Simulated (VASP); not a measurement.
# Li3In (Li3In (Fm-3m)) (Fm-3m) in VASP: notebook

Li3In (Li3In (Fm-3m)) is run at these levels: PBEsol; tasks: single point, relaxation of cell and atoms.

All numbers are computed with VASP 6.6.1; they aren't measurements. Logs are shortened: lines on timing, memory, paths and dates and some standing lists are left out, and cuts for length are marked.

## 1. The cell of the first run

The structure is cubic, space group Fm-3m (No. 225). The conventional cell has a = 6.578 Å, b = 6.578 Å, c = 6.578 Å, α = 90.00°, β = 90.00°, γ = 90.00°. Li (site symmetry -43m) has 10 Li at 2.85 to 3.29 Å and 4 In at 2.85 Å within 3.8 Å. Within 3.8 Å of Li (site symmetry m-3m) lie 8 Li at 2.85 Å and 6 In at 3.29 Å. Within 3.8 Å of In (site symmetry m-3m) lie 14 Li at 2.85 to 3.29 Å.

## 2. Single point, PBEsol

The input, INCAR:

```
SYSTEM = Li3In
PREC = Accurate
ENCUT = 520
EDIFF = 1E-6
ISMEAR = -1
SIGMA = 0.05
LREAL = .False.
LASPH = .True.
NELM = 80
ALGO = Normal
ISIF = 2
LWAVE = .False.
LCHARG = .False.
GGA = PS
NBANDS = 19
```

The input, KPOINTS:

```
Automatic mesh
0
Gamma
  10 10 10
  0 0 0
```

The input, POSCAR:

```
Li3In
1.0
    0.0000000000      3.2890752174      3.2890752174
    3.2890752174      0.0000000000      3.2890752174
    3.2890752174      3.2890752174      0.0000000000
Li In
3 1
Direct
    0.2500000000      0.2500000000      0.2500000000
    0.7500000000      0.7500000000      0.7500000000
    0.5000000000      0.5000000000      0.5000000000
    0.0000000000      0.0000000000      0.0000000000
```

Potentials or basis: VASP PAW PBE potentials, release 64 (Li_sv, In_d).

On the command line:

```
$ cat potpaw_PBE.64/Li_sv/POTCAR potpaw_PBE.64/In_d/POTCAR > POTCAR
$ mpirun -np 1 vasp_std > vasp.out
```

OUTCAR:

```text
SYSTEM = Li3In
   PREC = Accurate
   ENCUT = 520
   EDIFF = 1E-6
   ISMEAR = -1
   LREAL = .False.
   LASPH = .True.
   NELM = 80
   ISIF = 2
   GGA = PS

 ion  position               nearest neighbor table
   1  0.250  0.250  0.250-   4 2.85   4 2.85   4 2.85   4 2.85
   2  0.750  0.750  0.750-   4 2.85   4 2.85   4 2.85   4 2.85
   3  0.500  0.500  0.500-   4 3.29   4 3.29   4 3.29   4 3.29   4 3.29   4 3.29
   4  0.000  0.000  0.000-   2 2.85   2 2.85   2 2.85   1 2.85   2 2.85   1 2.85   1 2.85   1 2.85
                             3 3.29   3 3.29   3 3.29   3 3.29   3 3.29   3 3.29

  LATTYP: Found a face centered cubic cell.
 ALAT       =     6.5781504348

  Lattice vectors:

 A1 = (   0.0000000000,   3.2890752174,   3.2890752174)
 A2 = (   3.2890752174,   0.0000000000,   3.2890752174)
 A3 = (   3.2890752174,   3.2890752174,   0.0000000000)

Analysis of symmetry for initial positions (statically):
=====================================================================
 Subroutine PRICEL returns:
 Original cell was already a primitive cell.

 Routine SETGRP: Setting up the symmetry group for a
 face centered cubic supercell.

 Subroutine GETGRP returns: Found 48 space group operations
 (whereof 48 operations were pure point group operations)
 out of a pool of 48 trial point group operations.

The static configuration has the point symmetry O_h .

Analysis of symmetry for dynamics (positions and initial velocities):
=====================================================================
 Subroutine PRICEL returns:
 Original cell was already a primitive cell.

 Routine SETGRP: Setting up the symmetry group for a
 face centered cubic supercell.

 Subroutine GETGRP returns: Found 48 space group operations
 (whereof 48 operations were pure point group operations)
 out of a pool of 48 trial point group operations.

The dynamic configuration has the point symmetry O_h .

 Subroutine INISYM returns: Found 48 space group operations
 (whereof 48 operations are pure point group operations),
 and found     1 'primitive' translations

----------------------------------------------------------------------------------------

                                     Primitive cell

  volume of cell :      71.1625

  direct lattice vectors                    reciprocal lattice vectors
     0.000000000  3.289075217  3.289075217    -0.152018415  0.152018415  0.152018415
     3.289075217  0.000000000  3.289075217     0.152018415 -0.152018415  0.152018415
     3.289075217  3.289075217  0.000000000     0.152018415  0.152018415 -0.152018415

[... 83 lines left out ...]
   LSORBIT =      F    spin-orbit coupling
   LASPH  =      T    aspherical Exc in radial PAW
   ENCUT  =  520.0 eV  38.22 Ry    6.18 a.u.   8.65  8.65  8.65*2*pi/ulx,y,z
   NELM   =     80;   NELMIN=  2; NELMDL= -5     # of ELM steps
   EDIFF  = 0.1E-05   stopping-criterion for ELM
   LREAL  =      F    real-space projection
   EDIFFG = 0.1E-04   stopping-criterion for IOM
   NSW    =      0    number of steps for IOM
   IBRION =     -1    ionic relax: 0-MD 1-quasi-New 2-CG
   NFREE  =      0    steps in history (QN), initial steepest desc. (CG)
   ISIF   =      2    stress and relaxation
   ISYM   =      2    0-nonsym 1-usesym 2-fastsym
   POTIM  = 0.5000    time-step for ionic-motion
   TEBEG  =    0.0;   TEEND  =   0.0 temperature during run
   PSTRESS=    0.0 pullay stress
   NELECT =      22.0000    total number of electrons
   NUPDOWN=      -1.0000    fix difference up-down
   EMIN   =  10.00;   EMAX   =-10.00  energy-range for DOS
   EFERMI =   0.00;   METHOD = LEGACY
   ISMEAR =    -1;   SIGMA  =   0.05  broadening in eV -4-tet -1-fermi 0-gaus
   EFERMI_NEDOS =   21; number of points for ismear=-14 and -15
   IALGO  =     38    algorithm
   IMIX   =      4    mixing-type and parameters
     AMIX     =   0.40;   BMIX     =  1.00
     AMIX_MAG =   1.60;   BMIX_MAG =  1.00
  volume/ion in A,a.u.               =      17.79       120.06
  Fermi-wavevector in a.u.,A,eV,Ry     =   1.106960  2.091851 16.672040  1.225360
  Thomas-Fermi vector in A             =   2.243468
   LORBIT       =      0    0 simple, 1 ext, 2 COOP (PROOUT), +10 PAW based schemes
   GGA     = PS    functional components
   LHFCALC =     F    Hartree Fock is set to
   AEXX    =    0.0000 exact exchange contribution
   IVDW    =     0    specifies the selected vdW correction
   LEPSILON=     F    determine dielectric tensor
   LRPA    =     F    only Hartree local field effects (RPA)
 non-spin polarized calculation
  energy-cutoff  :      520.00
  volume of cell :       71.16
 maximum number of plane-waves:      1936
   NGX = 17   NGY = 17   NGZ = 17

 number of electron      22.0000008 magnetization

 Free energy of the ion-electron system (eV)
  ---------------------------------------------------
  ext. energy  EPLUGINS =         0.00000000
  ---------------------------------------------------
  free energy    TOTEN  =        -9.92302378 eV

  energy without entropy =       -9.90920550  energy(sigma->0) =       -9.91611464

 E-fermi :   3.3421     XC(G=0):  -8.7336

 val. band max:        3.3154854767   @ k =  -0.4000   0.2000   0.1000
 cond. band min:       3.4071185629   @ k =  -0.3000   0.3000   0.1000
 fundamental gap:      0.0916330862
 Fermi energy:         3.3420891386

 k-point     1 :       0.0000    0.0000    0.0000
  band No.  band energies     occupation
      1     -42.1881      2.00000
      2     -41.8499      2.00000
      3     -41.8419      2.00000
      4     -10.6578      2.00000
      5     -10.6578      2.00000
      6     -10.6578      2.00000
[... 505 lines left out ...]
      6     -10.6358      2.00000
[... 11 lines left out ...]
     18      13.0546      0.00000
     19      13.3989      0.00000

 [... further k-points ...]
[... 5 lines left out ...]
  --------------------------------------------------------------------------------------
  -------------------------------------------------------------------------------------
  Total       -0.0409689     -0.0409689     -0.0409689      0.0000000     -0.0000000     -0.0000000
  in kB       -0.9223882     -0.9223882     -0.9223882      0.0000000     -0.0000000     -0.0000000
  external PRESSURE =      -0.9223882 kB  Pullay stress =       0.0000000 kB

 VOLUME and BASIS-vectors are now :
 -----------------------------------------------------------------------------
  energy-cutoff  :      520.00
  volume of cell :       71.16
      direct lattice vectors                 reciprocal lattice vectors
     0.000000000  3.289075217  3.289075217    -0.152018415  0.152018415  0.152018415
     3.289075217  0.000000000  3.289075217     0.152018415 -0.152018415  0.152018415
     3.289075217  3.289075217  0.000000000     0.152018415  0.152018415 -0.152018415

 POSITION                                       TOTAL-FORCE (eV/Angst)
 -----------------------------------------------------------------------------------
      1.64454      1.64454      1.64454         0.000000      0.000000     -0.000000
      4.93361      4.93361      4.93361        -0.000000     -0.000000     -0.000000
      3.28908      3.28908      3.28908         0.000000      0.000000      0.000000
      0.00000      0.00000      0.00000         0.000000      0.000000      0.000000
 -----------------------------------------------------------------------------------
    total drift:                               -0.000000      0.000000      0.000000

  FREE ENERGIE OF THE ION-ELECTRON SYSTEM (eV)
  ---------------------------------------------------
  free  energy   TOTEN  =        -9.9230237848 eV

  energy  without entropy=       -9.9092054982  energy(sigma->0) =       -9.91611464
```

stdout:

```text
POSCAR found type information on POSCAR LiIn
 POSCAR found :  2 types and       4 ions
 scaLAPACK will be used
 -----------------------------------------------------------------------------
|                                                                             |
|                                                                             |
|     You enforced a specific xc type in the INCAR file but a different       |
|     I HOPE YOU KNOW WHAT YOU ARE DOING!                                     |
|                                                                             |
 -----------------------------------------------------------------------------

 LDA part: xc-table for (Slater+PW92), standard interpolation
 POSCAR, INCAR and KPOINTS ok, starting setup
 FFT: planning ... GRIDC
 FFT: planning ... GRID_SOFT
 FFT: planning ... GRID
 WAVECAR not read
 entering main loop
```

It took 48 s on 1 thread of Intel Xeon Platinum 8259CL at 2.50GHz (Skylake/Cascade Lake), shared host; peak memory 0.23 GiB.

Results:

| Property | Result |
| --- | --- |
| Free energy | -9.9230 eV |
| Band gap on the k mesh | zero (band 11 reaches 5.66 eV, above the bottom of band 12 at 2.12 eV) |

Caveat: the cutoff is under 1.25 times the usual one of these potentials, so pressure, stress and relaxed cells hold a basis-set (Pulay) error; the PAW data sets were made with another functional, which shifts forces and pressure a little; spin-orbit coupling is left out, which moves the levels of the heavy elements.

## 3. Relaxation of cell and atoms, PBEsol

This run uses another cell than the first one, of 17.86 Å³/atom, 1.004 times its volume.

The input, INCAR:

```
PREC = Accurate
ENCUT = 600
EDIFF = 1E-6
ISMEAR = -1
SIGMA = 0.05
LREAL = False
LASPH = True
NELM = 100
ALGO = Normal
ISIF = 3
LWAVE = False
LCHARG = False
GGA = PS
IBRION = 2
NSW = 80
EDIFFG = -0.01
```

The input, KPOINTS:

```
regular mesh
0
Gamma
  10 10 10
```

The input, POSCAR:

```
Li3In
1.0
    0.0000000000      3.2934690000      3.2934690000
    3.2934690000      0.0000000000      3.2934690000
    3.2934690000      3.2934690000      0.0000000000
Li In
3 1
Direct
    0.2500000000      0.2500000000      0.2500000000
    0.7500000000      0.7500000000      0.7500000000
    0.5000000000      0.5000000000      0.5000000000
    0.0000000000      0.0000000000      0.0000000000
```

Potentials or basis: VASP PAW PBE potentials, release 64 (Li_sv, In_d).

On the command line:

```
$ cat potpaw_PBE.64/Li_sv/POTCAR potpaw_PBE.64/In_d/POTCAR > POTCAR
$ mpirun -np 1 vasp_std > vasp.out
```

Run time: 2 min. Hardware: 1 thread of Intel Xeon Platinum 8259CL at 2.50GHz (Skylake/Cascade Lake), shared host; peak memory 0.28 GiB.

It converged, with:

```yaml
Free_energy: -9.9254 eV
Relaxed_volume: 17.68 Å³/atom
Relaxed_cell: a = 4.642 Å, b = 4.642 Å, c = 4.642 Å, α = 60.00°, β = 60.00°, γ = 60.00°
Space_group_after_relaxing_to_0.05_Å: Fm-3m (No. 225)
Energy_gained_by_relaxing: 0.1 meV/atom
Ionic_steps: 3
Pressure_after_relaxing: 0.1 GPa
Band_gap_on_the_k_mesh: zero (band 11 reaches 5.71 eV, above the bottom of band 12 at 2.15 eV)
```

The path:
| step | energy change (eV) | largest force (eV/Å) | pressure (GPa) | volume (Å³) |
| --- | --- | --- | --- | --- |
| 1 | 0.0000 | 0.0000 | -0.21 | 71.45 |
| 2 | -0.0002 | 0.0000 | -0.14 | 71.20 |
| 3 | -0.0003 | 0.0000 | 0.07 | 70.73 |

Final structure:
```yaml
crystal:
  lattice:
    - [0.00000, 3.28247, 3.28247]
    - [3.28247, 0.00000, 3.28247]
    - [3.28247, 3.28247, 0.00000]
  atoms:
    - { symbol: Li, position: [0.25000, 0.25000, 0.25000] }
    - { symbol: Li, position: [0.75000, 0.75000, 0.75000] }
    - { symbol: Li, position: [0.50000, 0.50000, 0.50000] }
    - { symbol: In, position: [0.00000, 0.00000, 0.00000] }
```

Levels at points of the mesh, in eV from the Fermi level:
```
           k point  band 9  band 10  band 11  band 12  band 13  band 14
(0.00, 0.00, 0.00)   -6.53     2.33     2.33     2.33     3.69     3.69
(0.50, 0.00, 0.00)   -5.32    -2.69     1.39     1.39     2.85     2.85
(0.50, 0.50, 0.00)   -4.79    -2.11    -0.75    -0.75     1.82     3.78
```

Caveat: the cutoff is under 1.25 times the usual one of these potentials, so pressure, stress and relaxed cells hold a basis-set (Pulay) error; the PAW data sets were made with another functional, which shifts forces and pressure a little; spin-orbit coupling is left out, which moves the levels of the heavy elements.
